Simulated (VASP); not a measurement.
Wanted: the native input for a VASP 6.6.1 run.

- Task: single point
- Functional: PBE
- Potentials or basis: VASP PAW PBE potentials, release 64 (Si)
- Cutoff: 520 eV
- k mesh: 3 × 3 × 3
- Occupations: gaussian, width 0.01 eV
- Spin: no spin polarisation
- Dipole correction: no
- Further INCAR settings: ALGO = Normal; EDIFF = 1e-06; NBANDS = 26

The structure of Si lies in POSCAR:

```
Si
1.0
    0.0000000000      0.0000000000     -5.4700936587
   -5.4700936587      0.0000000000      0.0000000000
    0.0000000000      5.4700936587      0.0000000000
Si
8
Direct
    0.2500000000      0.2500000000      0.2500000000
    0.2500000000      0.7500000000      0.7500000000
    0.7500000000      0.7500000000      0.2500000000
    0.7500000000      0.2500000000      0.7500000000
    0.0000000000      0.5000000000      0.5000000000
    0.0000000000      0.0000000000      0.0000000000
    0.5000000000      1.0000000000      0.5000000000
    0.5000000000      0.5000000000      0.0000000000
```

The input as run:

INCAR

```
SYSTEM = Si
PREC     = Accurate       ! precision mode
ENCUT    = 520            ! plane-wave cutoff, eV
EDIFF    = 1E-6           ! SCF threshold, eV
ISMEAR   = 0              ! smearing method
SIGMA    = 0.01           ! smearing width, eV
LREAL    = .FALSE.        ! projectors in reciprocal space
LASPH    = .TRUE.         ! aspherical terms in the spheres
NELM     = 60             ! most SCF steps
ALGO     = Normal         ! electronic algorithm
ISIF     = 2              ! what is computed and relaxed
LWAVE    = .FALSE.        ! write WAVECAR
LCHARG   = .FALSE.        ! write CHGCAR
GGA      = PE             ! functional
NBANDS   = 26             ! bands
```

KPOINTS

```
regular mesh
0
G
  3 3 3
  0 0 0
```

Potentials or basis: VASP PAW PBE potentials, release 64 (Si).

The run is started by

```sh
$ cat potpaw_PBE.64/Si/POTCAR > POTCAR
$ mpirun -np 1 vasp_std > vasp.out
```

Results of the run:

The pressure is 0.0 GPa and the band gap on the k mesh is 0.75 eV.

It took 22 s on 1 thread of AMD EPYC 7R13, with other jobs on the host, peak memory 0.2 GiB.
